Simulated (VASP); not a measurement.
# YPt3 (Pm-3m) in VASP: further runs

YPt3 is run at these levels: r2SCAN; tasks: single point.

Everything below comes from runs of VASP 6.6.1. Logs are shortened: lines on timing, memory, paths and dates and some standing lists are left out, and cuts for length are marked.

## Step 1: The cell of the first run

Symmetry: Pm-3m, No. 221, cubic system. Conventional cell: a = 3.925 Å, b = 3.925 Å, c = 3.925 Å, α = 90.00°, β = 90.00°, γ = 90.00°. Within 3.7 Å of Y (site symmetry m-3m) lie 12 Pt at 2.78 Å. Pt (site symmetry 4/mmm) has 4 Y at 2.78 Å and 8 Pt at 2.78 Å within 3.7 Å.

## Step 2: Single point, r2SCAN (15.12 Å³/atom)

The input, POSCAR:

```
YPt3
1.0
    3.9250544397      0.0000000000      0.0000000000
    0.0000000000      3.9250544397      0.0000000000
    0.0000000000      0.0000000000      3.9250544397
Y Pt
1 3
Direct
    0.0000000000      0.0000000000      0.0000000000
    0.0000000000      0.5000000000      0.5000000000
    0.5000000000      0.0000000000      0.5000000000
    0.5000000000      0.5000000000      0.0000000000
```

The input, INCAR.step1:

```
PREC     = Accurate       # precision mode
ENCUT    = 520            # plane-wave cutoff, eV
ISMEAR   = 0              # smearing method
SIGMA    = 0.1            # smearing width, eV
LREAL    = F              # projectors in reciprocal space
LASPH    = T              # aspherical terms in the spheres
NELM     = 100            # most SCF steps
NBANDS   = 28             # bands
GGA      = PE             # functional
ALGO     = Normal         # electronic algorithm
EDIFF    = 1E-4           # SCF threshold, eV
LWAVE    = T              # write WAVECAR
LCHARG   = F              # write CHGCAR
```

The input, INCAR.step2:

```
PREC     = Accurate       # precision mode
ENCUT    = 520            # plane-wave cutoff, eV
EDIFF    = 1E-6           # SCF threshold, eV
ISMEAR   = 0              # smearing method
SIGMA    = 0.1            # smearing width, eV
LREAL    = F              # projectors in reciprocal space
LASPH    = T              # aspherical terms in the spheres
NELM     = 100            # most SCF steps
ALGO     = Normal         # electronic algorithm
ISIF     = 2              # what is computed and relaxed
LWAVE    = F              # write WAVECAR
LCHARG   = F              # write CHGCAR
METAGGA  = R2SCAN         # meta-GGA
LMIXTAU  = T            
NBANDS   = 28             # bands
ISTART   = 1
```

The input, KPOINTS:

```
Automatic mesh
0
Gamma
  10 10 10
```

Potentials or basis: VASP PAW PBE potentials, release 64 (Y_sv, Pt).

Started as:

```bash
$ cat potpaw_PBE.64/Y_sv/POTCAR potpaw_PBE.64/Pt/POTCAR > POTCAR
$ cp INCAR.step1 INCAR
$ mpirun -np 1 vasp_std > vasp.out
$ cp INCAR.step2 INCAR
$ mpirun -np 1 vasp_std > vasp.out
```

OUTCAR:

```text
PREC = Accurate
   ENCUT = 520
   EDIFF = 1E-6
   ISMEAR = 0
   LREAL = F
   LASPH = T
   NELM = 100
   ISIF = 2
   METAGGA = R2SCAN
   ISTART = 1

 ion  position               nearest neighbor table
   1  0.000  0.000  0.000-   2 2.78   3 2.78   4 2.78   2 2.78   3 2.78   2 2.78   4 2.78   2 2.78
                             3 2.78   4 2.78   3 2.78   4 2.78
   2  0.000  0.500  0.500-   1 2.78   3 2.78   4 2.78   1 2.78   4 2.78   1 2.78   3 2.78   1 2.78
                             3 2.78   4 2.78   4 2.78   3 2.78
   3  0.500  0.000  0.500-   1 2.78   2 2.78   4 2.78   1 2.78   4 2.78   2 2.78   4 2.78   4 2.78
                             1 2.78   2 2.78   1 2.78   2 2.78
   4  0.500  0.500  0.000-   1 2.78   2 2.78   3 2.78   2 2.78   3 2.78   1 2.78   3 2.78   3 2.78
                             1 2.78   2 2.78   2 2.78   1 2.78

  LATTYP: Found a simple cubic cell.
 ALAT       =     3.9250544397

  Lattice vectors:

 A1 = (   3.9250544397,   0.0000000000,   0.0000000000)
 A2 = (   0.0000000000,   3.9250544397,   0.0000000000)
 A3 = (   0.0000000000,   0.0000000000,   3.9250544397)

Analysis of symmetry for initial positions (statically):
=====================================================================
 Subroutine PRICEL returns:
 Original cell was already a primitive cell.

 Routine SETGRP: Setting up the symmetry group for a
 simple cubic supercell.

 Subroutine GETGRP returns: Found 48 space group operations
 (whereof 48 operations were pure point group operations)
 out of a pool of 48 trial point group operations.

The static configuration has the point symmetry O_h .

Analysis of symmetry for dynamics (positions and initial velocities):
=====================================================================
 Subroutine PRICEL returns:
 Original cell was already a primitive cell.

 Routine SETGRP: Setting up the symmetry group for a
 simple cubic supercell.

 Subroutine GETGRP returns: Found 48 space group operations
 (whereof 48 operations were pure point group operations)
 out of a pool of 48 trial point group operations.

The dynamic configuration has the point symmetry O_h .

 Subroutine INISYM returns: Found 48 space group operations
 (whereof 48 operations are pure point group operations),
 and found     1 'primitive' translations

----------------------------------------------------------------------------------------

                                     Primitive cell

  volume of cell :      60.4696

  direct lattice vectors                    reciprocal lattice vectors
     3.925054440  0.000000000  0.000000000     0.254773536  0.000000000  0.000000000
     0.000000000  3.925054440  0.000000000     0.000000000  0.254773536  0.000000000
     0.000000000  0.000000000  3.925054440     0.000000000  0.000000000  0.254773536

  length of vectors
     3.925054440  3.925054440  3.925054440     0.254773536  0.254773536  0.254773536

  position of ions in fractional coordinates (direct lattice)
     0.000000000  0.000000000  0.000000000
     0.000000000  0.500000000  0.500000000
     0.500000000  0.000000000  0.500000000
     0.500000000  0.500000000  0.000000000

  ion indices of the primitive-cell ions
   primitive index   ion index
                 1           1
                 2           2
                 3           3
                 4           4

----------------------------------------------------------------------------------------

 KPOINTS: Automatic mesh

Automatic generation of k-mesh.
 Grid dimensions read from file:
 generate k-points for:   10   10   10

 Generating k-lattice:

  Cartesian coordinates                     Fractional coordinates (reciprocal lattice)
     0.025477354  0.000000000  0.000000000     0.100000000  0.000000000  0.000000000
     0.000000000  0.025477354  0.000000000     0.000000000  0.100000000  0.000000000
     0.000000000  0.000000000  0.025477354     0.000000000  0.000000000  0.100000000

  Length of vectors
     0.025477354  0.025477354  0.025477354

  Shift w.r.t. Gamma in fractional coordinates (k-lattice)
     0.000000000  0.000000000  0.000000000

 Subroutine IBZKPT returns following result:
 ===========================================

 Found     56 irreducible k-points:

 Following reciprocal coordinates:
            Coordinates               Weight
  0.000000  0.000000  0.000000      1.000000
  0.100000  0.000000  0.000000      6.000000
  0.200000  0.000000  0.000000      6.000000
  0.300000  0.000000  0.000000      6.000000
  0.400000  0.000000  0.000000      6.000000
  0.500000  0.000000  0.000000      3.000000
[... 16 lines left out ...]
  0.200000  0.100000  0.100000     24.000000
  0.300000  0.100000  0.100000     24.000000
 [... further k-points ...]
   k-points           NKPTS =     56   k-points in BZ     NKDIM =     56   number of bands    NBANDS=     28
   number of dos      NEDOS =    301   number of ions     NIONS =      4
   total plane-waves  NPLWV =  27000
   dimension x,y,z NGX =    30 NGY =   30 NGZ =   30
   dimension x,y,z NGXF=    60 NGYF=   60 NGZF=   60
   ions per type =               1   3
   NGX,Y,Z   is equivalent  to a cutoff of  12.71, 12.71, 12.71 a.u.
   NGXF,Y,Z  is equivalent  to a cutoff of  25.41, 25.41, 25.41 a.u.
 SYSTEM =  unknown system
   PREC   = accura    normal or accurate (medium, high low for compatibility)
   ISTART =      1    job   : 0-new  1-cont  2-samecut
   ICHARG =      0    charge: 1-file 2-atom 10-const
   ISPIN  =      1    spin polarized calculation?
   LNONCOLLINEAR =      F non collinear calculations
   LSORBIT =      F    spin-orbit coupling
   LASPH  =      T    aspherical Exc in radial PAW
   ENCUT  =  520.0 eV  38.22 Ry    6.18 a.u.   7.30  7.30  7.30*2*pi/ulx,y,z
   NELM   =    100;   NELMIN=  2; NELMDL=  0     # of ELM steps
   EDIFF  = 0.1E-05   stopping-criterion for ELM
   LREAL  =      F    real-space projection
   EDIFFG = 0.1E-04   stopping-criterion for IOM
   NSW    =      0    number of steps for IOM
   IBRION =     -1    ionic relax: 0-MD 1-quasi-New 2-CG
   NFREE  =      0    steps in history (QN), initial steepest desc. (CG)
   ISIF   =      2    stress and relaxation
   ISYM   =      2    0-nonsym 1-usesym 2-fastsym
   POTIM  = 0.5000    time-step for ionic-motion
   TEBEG  =    0.0;   TEEND  =   0.0 temperature during run
   PSTRESS=    0.0 pullay stress
   NELECT =      41.0000    total number of electrons
   NUPDOWN=      -1.0000    fix difference up-down
   EMIN   =  10.00;   EMAX   =-10.00  energy-range for DOS
   EFERMI =   0.00;   METHOD = LEGACY
   ISMEAR =     0;   SIGMA  =   0.10  broadening in eV -4-tet -1-fermi 0-gaus
   EFERMI_NEDOS =   21; number of points for ismear=-14 and -15
   IALGO  =     38    algorithm
   IMIX   =      4    mixing-type and parameters
     AMIX     =   0.40;   BMIX     =  1.00
     AMIX_MAG =   1.60;   BMIX_MAG =  1.00
  volume/ion in A,a.u.               =      15.12       102.02
  Fermi-wavevector in a.u.,A,eV,Ry     =   1.438215  2.717832 28.143133  2.068462
  Thomas-Fermi vector in A             =   2.557206
   LORBIT       =      0    0 simple, 1 ext, 2 COOP (PROOUT), +10 PAW based schemes
   METAGGA = R2SCAN    functional components
   LHFCALC =     F    Hartree Fock is set to
   AEXX    =    0.0000 exact exchange contribution
   IVDW    =     0    specifies the selected vdW correction
   LEPSILON=     F    determine dielectric tensor
   LRPA    =     F    only Hartree local field effects (RPA)
 non-spin polarized calculation
 Gauss-broadening in eV      SIGMA  =   0.10
  energy-cutoff  :      520.00
  volume of cell :       60.47
 maximum number of plane-waves:      1654
 NGX is ok and might be reduce to    30
   NGX = 15   NGY = 15   NGZ = 15

 number of electron      41.0000007 magnetization

 Free energy of the ion-electron system (eV)
  ---------------------------------------------------
  ext. energy  EPLUGINS =         0.00000000
  ---------------------------------------------------
  free energy    TOTEN  =      -178.29960768 eV

  energy without entropy =     -178.28831200  energy(sigma->0) =     -178.29395984

 E-fermi :  10.2830     XC(G=0): -14.4268

 val. band max:       10.2790171943   @ k =   0.5000   0.5000   0.5000
 cond. band min:      10.3036737846   @ k =   0.5000   0.1000   0.1000
 fundamental gap:      0.0246565903
 Fermi energy:        10.2829757126

 k-point     1 :       0.0000    0.0000    0.0000
  band No.  band energies     occupation
      1     -32.3748      2.00000
      2     -11.8961      2.00000
      3     -11.8961      2.00000
      4     -11.8961      2.00000
      5       0.6956      2.00000
      6       3.2316      2.00000
[... 20 lines left out ...]
     27      18.0016      0.00000
     28      18.0016      0.00000

 k-point     2 :       0.1000    0.0000    0.0000
  band No.  band energies     occupation
      1     -32.3730      2.00000
      2     -11.9280      2.00000
      3     -11.9011      2.00000
      4     -11.9011      2.00000
      5       0.8518      2.00000
      6       3.3269      2.00000
[... 20 lines left out ...]
     27      17.8539      0.00000
     28      17.9541      0.00000

 k-point     3 :       0.2000    0.0000    0.0000
  band No.  band energies     occupation
      1     -32.3681      2.00000
      2     -12.0100      2.00000
      3     -11.9142      2.00000
      4     -11.9142      2.00000
      5       1.3010      2.00000
      6       3.5803      2.00000
[... 20 lines left out ...]
     27      18.0033      0.00000
     28      18.0033      0.00000

 k-point     4 :       0.3000    0.0000    0.0000
  band No.  band energies     occupation
      1     -32.3621      2.00000
      2     -12.1087      2.00000
      3     -11.9302      2.00000
      4     -11.9302      2.00000
      5       1.9804      2.00000
      6       3.9114      2.00000
[... 578 lines left out ...]
     27      17.5499      0.00000
     28      18.3691      0.00000

 k-point    23 :       0.2000    0.1000    0.1000
  band No.  band energies     occupation
      1     -32.3652      2.00000
      2     -12.0217      2.00000
      3     -11.9443      2.00000
      4     -11.9319      2.00000
      5       1.5675      2.00000
      6       3.7545      2.00000
[... 20 lines left out ...]
     27      18.1512      0.00000
     28      18.5954      0.00000

 k-point    24 :       0.3000    0.1000    0.1000
  band No.  band energies     occupation
      1     -32.3598      2.00000
      2     -12.1054      2.00000
      3     -11.9618      2.00000
      4     -11.9433      2.00000
      5       2.2031      2.00000
      6       4.0634      2.00000
[... 20 lines left out ...]
     27      18.3945      0.00000
     28      19.0614      0.00000

 [... further k-points ...]

------------------------ aborting loop because EDIFF is reached ----------------------------------------

  FORCE on cell =-STRESS in cart. coord.  units (eV):
  Direction    XX          YY          ZZ          XY          YZ          ZX
  --------------------------------------------------------------------------------------
  -------------------------------------------------------------------------------------
  Total       12.6065766     12.6065766     12.6065766      0.0000000      0.0000000     -0.0000000
  in kB      334.0186345    334.0186345    334.0186345      0.0000000      0.0000000     -0.0000000
  external PRESSURE =     334.0186345 kB  Pullay stress =       0.0000000 kB

 VOLUME and BASIS-vectors are now :
 -----------------------------------------------------------------------------
  energy-cutoff  :      520.00
  volume of cell :       60.47
      direct lattice vectors                 reciprocal lattice vectors
     3.925054440  0.000000000  0.000000000     0.254773536  0.000000000  0.000000000
     0.000000000  3.925054440  0.000000000     0.000000000  0.254773536  0.000000000
     0.000000000  0.000000000  3.925054440     0.000000000  0.000000000  0.254773536

 POSITION                                       TOTAL-FORCE (eV/Angst)
 -----------------------------------------------------------------------------------
      0.00000      0.00000      0.00000         0.000000      0.000000      0.000000
      0.00000      1.96253      1.96253         0.000000      0.000000      0.000000
      1.96253      0.00000      1.96253         0.000000      0.000000      0.000000
      1.96253      1.96253      0.00000         0.000000      0.000000      0.000000
 -----------------------------------------------------------------------------------
    total drift:                                0.000000      0.000000     -0.000000

  FREE ENERGIE OF THE ION-ELECTRON SYSTEM (eV)
  ---------------------------------------------------
  free  energy   TOTEN  =      -178.2996076753 eV

  energy  without entropy=     -178.2883119968  energy(sigma->0) =     -178.29395984
```

Run time: 8.9 min. Hardware: 1 thread of Oxide Virtual Turin-like, shared host; peak memory 0.21 GiB.

What came out:

* Free energy: -178.2996 eV
* Pressure: 33.4 GPa
* Band gap on the k mesh: zero (an odd number of electrons rules out a gap without spin polarisation)

Caveat: the cell stands under pressure; the PAW data sets were made with another functional, which shifts forces and pressure a little; spin-orbit coupling is left out, which moves the levels of the heavy elements.

[end of part 1 of 3]

The gap in the log of VASP goes by the Fermi energy; the results here count the filled bands.